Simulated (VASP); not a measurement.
## ScFeGe with r2SCAN + rVV10: from relaxation to properties

Aim: relax ScFeGe with r2SCAN + rVV10, compute its properties on that cell and hold them against experiment. The steps: relaxing cell and atoms (r2SCAN + rVV10), second relaxation, single point with fields (r2SCAN + rVV10), band structure (r2SCAN + rVV10), total and projected DOS (r2SCAN + rVV10) and optical spectrum (r2SCAN + rVV10). The start is a computed cell from the Materials Project.

Main program and level: VASP 6.6.1; r2SCAN with rVV10, spin-polarised from a ferromagnetic start; plane waves and PAW (Sc_sv, Fe, Ge_d).

The experiments to compare with:

“Helical magnetic order and Fermi surface nesting in non-centrosymmetric ScFeGe” (2020, arxiv:2009.14387) reports for ScFeGe, hexagonal Fe2P-type, by powder X-ray diffraction, Rietveld (crushed floating-zone single crystal): lattice constant a 6.541 ± 0.0004 Å [crushed single crystal; measurement temperature not stated; lattice constants vary with …]; lattice constant c 3.8905 ± 0.0003 Å [crushed single crystal; measurement temperature not stated; lattice constants vary with …].

## 1. Set-up

Before any relaxation, the start is as follows. Symmetry: P-62m, No. 189, hexagonal system. Conventional cell: a = 6.585 Å, b = 6.585 Å, c = 3.952 Å, α = 90.00°, β = 90.00°, γ = 120.00°. Nearest to Sc lie 5 Ge at 2.74 to 2.80 Å and 6 Fe at 3.06 to 3.09 Å. Nearest to Fe lie 4 Ge at 2.49 to 2.61 Å and 2 Fe at 2.62 Å and 6 Sc at 3.06 to 3.09 Å. Ge has 6 Fe at 2.49 Å and 3 Sc at 2.74 Å nearest. Ge has 3 Fe at 2.61 Å and 6 Sc at 2.80 Å nearest. Farther neighbours are not listed.

## 2. Relaxing cell and atoms (r2SCAN + rVV10)

Properties are meant for the cell that this level of theory prefers, so cell and atoms are relaxed first (ISIF = 3) until forces and stress are small; EDIFFG sets the threshold. r2SCAN adds the kinetic-energy density, costs more than a GGA and is run with LASPH. LUSE_VDW switches on a nonlocal correlation term for dispersion.

File INCAR:

```
SYSTEM = ScFeGe
PREC = Accurate
ENCUT = 410
EDIFF = 1E-06
NELM = 100
ISMEAR = 1
SIGMA = 0.2
LREAL = .FALSE.
ALGO = Normal
METAGGA = R2SCAN
LUSE_VDW = .TRUE.
IVDW_NL = 2
BPARAM = 11.95
CPARAM = 0.0093
LASPH = .TRUE.
NBANDS = 71
ISPIN = 2
MAGMOM = 0 0 0 3 3 3 0 0 0
LMAXMIX = 4
LORBIT = 11
LWAVE = .FALSE.
LCHARG = .FALSE.
KPAR = 8
IBRION = 2
NSW = 60
ISIF = 3
EDIFFG = -0.01
```

File POSCAR:

```
ScFeGe
1.0
    6.5852007981      0.0000000000      0.0000000000
   -3.2926003991      5.7029511802      0.0000000000
    0.0000000000      0.0000000000      3.9516743300
Sc Fe Ge
3 3 3
Direct
    0.5839691600      0.0000000000      0.5000000000
    0.4160308400      0.4160308400      0.5000000000
    0.0000000000      0.5839691600      0.5000000000
    0.2294909900      0.0000000000      0.0000000000
    0.7705090100      0.7705090100      0.0000000000
    0.0000000000      0.2294909900      0.0000000000
    0.0000000000      0.0000000000      0.5000000000
    0.3333333300      0.6666666700      0.0000000000
    0.6666666700      0.3333333300      0.0000000000
```

File KPOINTS:

```
Automatic mesh
0
Gamma
4 4 6
0 0 0
```

PAW data sets: Sc_sv, Fe and Ge_d (PBE family, release 64).

Run with:

```
$ mpirun -np 8 vasp_std
```

The log of the run:

```text
[banner, memory and clock lines left out]
running    8 mpi-ranks, on    1 nodes
 distrk:  each k-point on    1 cores,    8 groups
 distr:  one band on    1 cores,    1 groups

 POSCAR found type information on POSCAR ScFeGe
 POSCAR found :  3 types and       9 ions
|                                                                             |
|           W    W    AA    RRRRR   N    N  II  N    N   GGGG   !!!           |
|           W    W   A  A   R    R  NN   N  II  NN   N  G    G  !!!           |
|           W    W  A    A  R    R  N N  N  II  N N  N  G       !!!           |
|           W WW W  AAAAAA  RRRRR   N  N N  II  N  N N  G  GGG   !            |
|           WW  WW  A    A  R   R   N   NN  II  N   NN  G    G                |
|           W    W  A    A  R    R  N    N  II  N    N   GGGG   !!!           |
|                                                                             |
|     For optimal performance we recommend to set                             |
|       NCORE = 2 up to number-of-cores-per-socket                            |
|     NCORE specifies how many cores store one orbital (NPAR=cpu/NCORE).      |
|     This setting can greatly improve the performance of VASP for DFT.       |
|     The default, NCORE=1 might be grossly inefficient on modern             |
|     multi-core architectures or massively parallel machines. Do your        |
|     Unfortunately you need to use the default for GW and RPA                |
|     calculations (for HF NCORE is supported but not extensively tested      |
|     yet).                                                                   |
|                                                                             |

|                                                                             |
|               ----> ADVICE to this user running VASP <----                  |
|                                                                             |
|     You have switched on vdW-DFT.                                           |
|     This routine was written and supplied by Jiri Klimes. We recommend      |
|     that you carefully read and cite the following publications:            |
|       J. Klimes, D.R. Bowler, A. Michelides                                 |
|          J. Phys.: Cond Matt. 22 022201 (2010)                              |
|       J. Klimes, D.R. Bowler, A. Michelides                                 |
|          Phys. Rev. B. 83, 195131 (2011)                                    |
|     and references therein.                                                 |
|                                                                             |

|                                                                             |
|               ----> ADVICE to this user running VASP <----                  |
|                                                                             |
|     You enforced a specific xc type in the INCAR file but a different       |
|     [... a line on the potential file left out ...]
|     I HOPE YOU KNOW WHAT YOU ARE DOING!                                     |
|                                                                             |

 LDA part: xc-table for (None), standard interpolation
 POSCAR, INCAR and KPOINTS ok, starting setup
 FFT: planning ... GRIDC
 FFT: planning ... GRID_SOFT
 FFT: planning ... GRID
 WAVECAR not read
 entering main loop
       N       E                     dE             d eps       ncg     rms          rms(c)
Total rVV10 correction in eV:      2.5817418   105.8259121
Total rVV10 correction in eV:      2.5817418   105.8259121
Total rVV10 correction in eV:      2.5817418   105.8259121
Total rVV10 correction in eV:      2.5817418   105.8259121
Total rVV10 correction in eV:      2.5817418   105.8259121
Total rVV10 correction in eV:      2.5817418   105.8259121
Total rVV10 correction in eV:      2.5817418   105.8259121
Total rVV10 correction in eV:      2.5817418   105.8259121
DAV:   1     0.140251594179E+04    0.14025E+04   -0.35734E+04  5307   0.270E+03
DAV:   2     0.130292711087E+03   -0.12722E+04   -0.12063E+04  4632   0.881E+02
DAV:   3    -0.115705891521E+03   -0.24600E+03   -0.23265E+03  5040   0.294E+02
DAV:   4    -0.143526285678E+03   -0.27820E+02   -0.27183E+02  6705   0.101E+02
DAV:   5    -0.144686421510E+03   -0.11601E+01   -0.11556E+01  6904   0.241E+01    0.313E+01
Total rVV10 correction in eV:      2.4377821   105.8259103
Total rVV10 correction in eV:      2.4377821   105.8259103
Total rVV10 correction in eV:      2.4377821   105.8259103
Total rVV10 correction in eV:      2.4377821   105.8259103
Total rVV10 correction in eV:      2.4377821   105.8259103
Total rVV10 correction in eV:      2.4377821   105.8259103
Total rVV10 correction in eV:      2.4377821   105.8259103
Total rVV10 correction in eV:      2.4377821   105.8259103
DAV:   6    -0.153235666789E+03   -0.85492E+01   -0.15126E+02  5952   0.112E+02    0.742E+01
Total rVV10 correction in eV:      2.4810198   105.8259128
Total rVV10 correction in eV:      2.4810198   105.8259128
Total rVV10 correction in eV:      2.4810198   105.8259128
Total rVV10 correction in eV:      2.4810198   105.8259128
Total rVV10 correction in eV:      2.4810198   105.8259128
Total rVV10 correction in eV:      2.4810198   105.8259128
Total rVV10 correction in eV:      2.4810198   105.8259128
Total rVV10 correction in eV:      2.4810198   105.8259128
DAV:   7    -0.119137080382E+03    0.34099E+02   -0.68692E+01  5250   0.743E+01    0.803E+00
Total rVV10 correction in eV:      2.4661128   105.8259110
Total rVV10 correction in eV:      2.4661128   105.8259110
Total rVV10 correction in eV:      2.4661128   105.8259110
Total rVV10 correction in eV:      2.4661128   105.8259110
Total rVV10 correction in eV:      2.4661128   105.8259110
Total rVV10 correction in eV:      2.4661128   105.8259110
Total rVV10 correction in eV:      2.4661128   105.8259110
Total rVV10 correction in eV:      2.4661128   105.8259110
DAV:   8    -0.121490381969E+03   -0.23533E+01   -0.77036E+00  6498   0.137E+01    0.685E+00
Total rVV10 correction in eV:      2.4585900   105.8259108
Total rVV10 correction in eV:      2.4585900   105.8259108
Total rVV10 correction in eV:      2.4585900   105.8259108
Total rVV10 correction in eV:      2.4585900   105.8259108
Total rVV10 correction in eV:      2.4585900   105.8259108
Total rVV10 correction in eV:      2.4585900   105.8259108
Total rVV10 correction in eV:      2.4585900   105.8259108
Total rVV10 correction in eV:      2.4585900   105.8259108
DAV:   9    -0.121437491586E+03    0.52890E-01   -0.92912E-01  6076   0.780E+00    0.409E+00
Total rVV10 correction in eV:      2.4508904   105.8259109
[...]
Total rVV10 correction in eV:      2.4295825   105.8259138
Total rVV10 correction in eV:      2.4295825   105.8259138
Total rVV10 correction in eV:      2.4295825   105.8259138
Total rVV10 correction in eV:      2.4295825   105.8259138
Total rVV10 correction in eV:      2.4295825   105.8259138
Total rVV10 correction in eV:      2.4295825   105.8259138
DAV:  10    -0.121535204987E+03    0.38064E-05   -0.56822E-06  5699   0.147E-02    0.612E-03
Total rVV10 correction in eV:      2.4295913   105.8259138
Total rVV10 correction in eV:      2.4295913   105.8259138
Total rVV10 correction in eV:      2.4295913   105.8259138
Total rVV10 correction in eV:      2.4295913   105.8259138
Total rVV10 correction in eV:      2.4295913   105.8259138
Total rVV10 correction in eV:      2.4295913   105.8259138
Total rVV10 correction in eV:      2.4295913   105.8259138
Total rVV10 correction in eV:      2.4295913   105.8259138
DAV:  11    -0.121535203281E+03    0.17054E-05   -0.12176E-06  2943   0.713E-03    0.404E-03
Total rVV10 correction in eV:      2.4295881   105.8259138
Total rVV10 correction in eV:      2.4295881   105.8259138
Total rVV10 correction in eV:      2.4295881   105.8259138
Total rVV10 correction in eV:      2.4295881   105.8259138
Total rVV10 correction in eV:      2.4295881   105.8259138
Total rVV10 correction in eV:      2.4295881   105.8259138
Total rVV10 correction in eV:      2.4295881   105.8259138
Total rVV10 correction in eV:      2.4295881   105.8259138
DAV:  12    -0.121535203425E+03   -0.14310E-06   -0.39659E-07  2650   0.606E-03
Total rVV10 correction in eV:      2.4295872   105.8259138
Total rVV10 correction in eV:      2.4295872   105.8259138
Total rVV10 correction in eV:      2.4295872   105.8259138
Total rVV10 correction in eV:      2.4295872   105.8259138
Total rVV10 correction in eV:      2.4295872   105.8259138
Total rVV10 correction in eV:      2.4295872   105.8259138
Total rVV10 correction in eV:      2.4295872   105.8259138
Total rVV10 correction in eV:      2.4295872   105.8259138
Total rVV10 correction in eV:      2.4295886   105.8259138
Total rVV10 correction in eV:      2.4295886   105.8259138
Total rVV10 correction in eV:      2.4295886   105.8259138
Total rVV10 correction in eV:      2.4295886   105.8259138
Total rVV10 correction in eV:      2.4295886   105.8259138
Total rVV10 correction in eV:      2.4295886   105.8259138
Total rVV10 correction in eV:      2.4295886   105.8259138
Total rVV10 correction in eV:      2.4295886   105.8259138
   2 F= -.12153520E+03 E0= -.12153730E+03  d E =-.544758E-02  mag=     8.0054
[... from here on, the cycles between the ionic steps are left out ...]
   3 F= -.12153832E+03 E0= -.12154088E+03  d E =-.856654E-02  mag=     8.0560
   4 F= -.12153832E+03 E0= -.12154090E+03  d E =-.856490E-02  mag=     8.0577
   5 F= -.12153898E+03 E0= -.12154155E+03  d E =-.663216E-03  mag=     8.0484
   6 F= -.12153954E+03 E0= -.12154214E+03  d E =-.122247E-02  mag=     8.0279
   7 F= -.12153954E+03 E0= -.12154214E+03  d E =-.122328E-02  mag=     8.0265
   8 F= -.12153963E+03 E0= -.12154224E+03  d E =-.841651E-04  mag=     8.0201
   9 F= -.12153965E+03 E0= -.12154227E+03  d E =-.103011E-03  mag=     8.0175
  10 F= -.12153966E+03 E0= -.12154231E+03  d E =-.118805E-03  mag=     8.0126
 curvature:  -2.71 expect dE=-0.462E-03 dE for cont linesearch -0.150E-05
 trial: gam= 2.07814 g(F)=  0.271E-04 g(S)=  0.144E-03 ort =-0.725E-05 (trialstep = 0.280E+00)
 search vector abs. value=  0.549E-03
 bond charge predicted
       N       E                     dE             d eps       ncg     rms          rms(c)
Total rVV10 correction in eV:      2.4359330   105.8259124
Total rVV10 correction in eV:      2.4359330   105.8259124
Total rVV10 correction in eV:      2.4359330   105.8259124
Total rVV10 correction in eV:      2.4359330   105.8259124
Total rVV10 correction in eV:      2.4359330   105.8259124
Total rVV10 correction in eV:      2.4359330   105.8259124
Total rVV10 correction in eV:      2.4359330   105.8259124
Total rVV10 correction in eV:      2.4359330   105.8259124
DAV:   1    -0.121539706556E+03   -0.43310E-04   -0.58097E-03  5981   0.881E-01    0.875E-02
Total rVV10 correction in eV:      2.4362261   105.8259123
Total rVV10 correction in eV:      2.4362261   105.8259123
Total rVV10 correction in eV:      2.4362261   105.8259123
Total rVV10 correction in eV:      2.4362261   105.8259123
Total rVV10 correction in eV:      2.4362261   105.8259123
Total rVV10 correction in eV:      2.4362261   105.8259123
Total rVV10 correction in eV:      2.4362261   105.8259123
Total rVV10 correction in eV:      2.4362261   105.8259123
DAV:   2    -0.121539755040E+03   -0.48483E-04   -0.12822E-03  5135   0.298E-01    0.111E-01
Total rVV10 correction in eV:      2.4361728   105.8259123
Total rVV10 correction in eV:      2.4361728   105.8259123
Total rVV10 correction in eV:      2.4361728   105.8259123
Total rVV10 correction in eV:      2.4361728   105.8259123
Total rVV10 correction in eV:      2.4361728   105.8259123
Total rVV10 correction in eV:      2.4361728   105.8259123
Total rVV10 correction in eV:      2.4361728   105.8259123
Total rVV10 correction in eV:      2.4361728   105.8259123
DAV:   3    -0.121539699778E+03    0.55262E-04   -0.23606E-04  5862   0.160E-01    0.412E-02
Total rVV10 correction in eV:      2.4362478   105.8259123
Total rVV10 correction in eV:      2.4362478   105.8259123
Total rVV10 correction in eV:      2.4362478   105.8259123
Total rVV10 correction in eV:      2.4362478   105.8259123
Total rVV10 correction in eV:      2.4362478   105.8259123
Total rVV10 correction in eV:      2.4362478   105.8259123
Total rVV10 correction in eV:      2.4362478   105.8259123
Total rVV10 correction in eV:      2.4362478   105.8259123
DAV:   4    -0.121539684894E+03    0.14884E-04   -0.48088E-05  6112   0.625E-02    0.162E-02
Total rVV10 correction in eV:      2.4362481   105.8259123
Total rVV10 correction in eV:      2.4362481   105.8259123
Total rVV10 correction in eV:      2.4362481   105.8259123
Total rVV10 correction in eV:      2.4362481   105.8259123
Total rVV10 correction in eV:      2.4362481   105.8259123
Total rVV10 correction in eV:      2.4362481   105.8259123
Total rVV10 correction in eV:      2.4362481   105.8259123
Total rVV10 correction in eV:      2.4362481   105.8259123
DAV:   5    -0.121539682226E+03    0.26687E-05   -0.11214E-05  5128   0.253E-02    0.103E-02
Total rVV10 correction in eV:      2.4362450   105.8259123
Total rVV10 correction in eV:      2.4362450   105.8259123
Total rVV10 correction in eV:      2.4362450   105.8259123
Total rVV10 correction in eV:      2.4362450   105.8259123
Total rVV10 correction in eV:      2.4362450   105.8259123
Total rVV10 correction in eV:      2.4362450   105.8259123
Total rVV10 correction in eV:      2.4362450   105.8259123
Total rVV10 correction in eV:      2.4362450   105.8259123
DAV:   6    -0.121539681668E+03    0.55764E-06   -0.30688E-06  3926   0.162E-02
Total rVV10 correction in eV:      2.4362168   105.8259123
Total rVV10 correction in eV:      2.4362168   105.8259123
Total rVV10 correction in eV:      2.4362168   105.8259123
Total rVV10 correction in eV:      2.4362168   105.8259123
Total rVV10 correction in eV:      2.4362168   105.8259123
Total rVV10 correction in eV:      2.4362168   105.8259123
Total rVV10 correction in eV:      2.4362168   105.8259123
Total rVV10 correction in eV:      2.4362168   105.8259123
Total rVV10 correction in eV:      2.4362370   105.8259123
Total rVV10 correction in eV:      2.4362370   105.8259123
Total rVV10 correction in eV:      2.4362370   105.8259123
Total rVV10 correction in eV:      2.4362370   105.8259123
Total rVV10 correction in eV:      2.4362370   105.8259123
Total rVV10 correction in eV:      2.4362370   105.8259123
Total rVV10 correction in eV:      2.4362370   105.8259123
Total rVV10 correction in eV:      2.4362370   105.8259123
  11 F= -.12153968E+03 E0= -.12154235E+03  d E =-.188472E-04  mag=     8.0120
 trial-energy change:   -0.000019  1 .order   -0.000024   -0.000043   -0.000004
 step:   0.3081(harm=  0.3081)  dis= 0.00063  next Energy=  -121.539687 (dE=-0.240E-04)
 reached required accuracy - stopping structural energy minimisation
```

The job ended after 39 min (8 MPI ranks of AMD EPYC 7R43, shared host; peak memory 5.3 GiB).

Lines that name or quote the potential files are left out of all logs, and their timing lines are given in words.

(Part 1 of 8 ends here.)

[Lines on the potential files, build, host, timing and source positions are cut from VASP's logs without a mark.]

[Logs are printed without paths, hosts, clocks, repeated set-up lines and the standing remarks that a program may print on its own settings, such as how far it seeks lower states.]

[Hosts, paths, dates, database ids (printed as entryN), source tags and the programs' standing remarks are cut or masked in the printed files.]

[A measured line is paired with the nearest computed mode of its activity, which favours agreement.]

[In band tables of VASP the shares of atoms and orbitals are scaled to a sum of 1 inside the atoms' spheres.]
